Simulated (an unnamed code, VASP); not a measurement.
Li2Pt: VASP beside the unnamed code

INCAR

```
SYSTEM = Li2Pt
ALGO     = Normal         ! electronic algorithm
EDIFF    = 1E-8           ! SCF threshold, eV
ENCUT    = 520            ! plane-wave cutoff, eV
GGA      = CA             ! functional
ISIF     = 2              ! what is computed and relaxed
ISMEAR   = -1             ! smearing method
LASPH    = .True.         ! aspherical terms in the spheres
LCHARG   = .False.        ! write CHGCAR
LEFG     = .True.       
LREAL    = .False.        ! projectors in reciprocal space
LWAVE    = .False.        ! write WAVECAR
NBANDS   = 15             ! bands
NELM     = 60             ! most SCF steps
PREC     = Accurate       ! precision mode
SIGMA    = 0.03           ! smearing width, eV
```

KPOINTS

```
k-points
0
Gamma
  9 9 12
  0 0 0
```

File POSCAR:

```
Li2Pt
1.0
    4.1579041872      0.0000000000      0.0000000000
   -2.0789520936      3.6008506527      0.0000000000
    0.0000000000      0.0000000000      2.6431404015
Li Pt
2 1
Direct
    0.3333333333      0.6666666667      0.5000000000
    0.6666666667      0.3333333333      0.5000000000
    0.0000000000      0.0000000000      0.0000000000
```

Input for the unnamed code:

```yaml
crystal:
  lattice:
    - [4.1579041872, 0.0, 0.0]
    - [-2.0789520936, 3.6008506527, 0.0]
    - [0.0, 0.0, 2.6431404015]
  atoms:
    - { symbol: Li, position: [0.3333333333, 0.6666666667, 0.5] }
    - { symbol: Li, position: [0.6666666667, 0.3333333333, 0.5] }
    - { symbol: Pt, position: [0.0, 0.0, 0.0] }
kpoints:
  mp_grid: { grid: [9, 9, 12] }
scf:
  occupations: { method: fermi_dirac, width: 0.03 }
hamiltonian:
  xc: lda
  pseudopotentials: { kind: all_electron, datasets: crystal }
output:
  forces: true
  stress: true
  eigenvalues: true
  efg: { contact_densities: true }
```

Change from the starting cell: volume scaled by 0.98, crystal datasets.

Alike in both runs: task electric field gradients; functional LDA; k mesh 9 × 9 × 12; occupations fermi-dirac, width 0.03 eV; no spin polarisation.

```csv
,VASP,unnamed code
version,VASP 6.6.1,unnamed code
potentials or method,"VASP PAW LDA potentials, release 64 (Li_sv, Pt)","all-electron PAW with datasets made for the crystal, scalar-relativistic"
plane-wave cutoff (eV),520,see its input
```

```tsv
	VASP	unnamed code	unnamed code less VASP
Vzz of the field gradient on the site that differs most (V/Å²)	-325.0	-251.9	+73.15
```

The unnamed code ran all-electron here, so the differences hold the error of VASP's frozen core and of both bases. The unnamed code warned: «gradients_without_spin_orbit».

 The runs have no spin-orbit coupling, so splittings on Pt are missing.

Cost of the runs:

|  | VASP | unnamed code |
| --- | --- | --- |
| wall time | not given | 12 s |
| run on | 1 core | 1 thread |
| processor | Intel Xeon 6975P-C (Granite Rapids) | Arm Neoverse V1 |
| launch command | `mpirun -np 1 vasp_std > vasp.out` | `dft run input.yaml --threads 1 --pin off --max-ram 4096MiB --backend cpu --events-out ev --progress --plain --runs-dir out` |

Each run was timed once on a shared host, so it is rough. A time includes anything else that the run computed. The unnamed code was a development build.
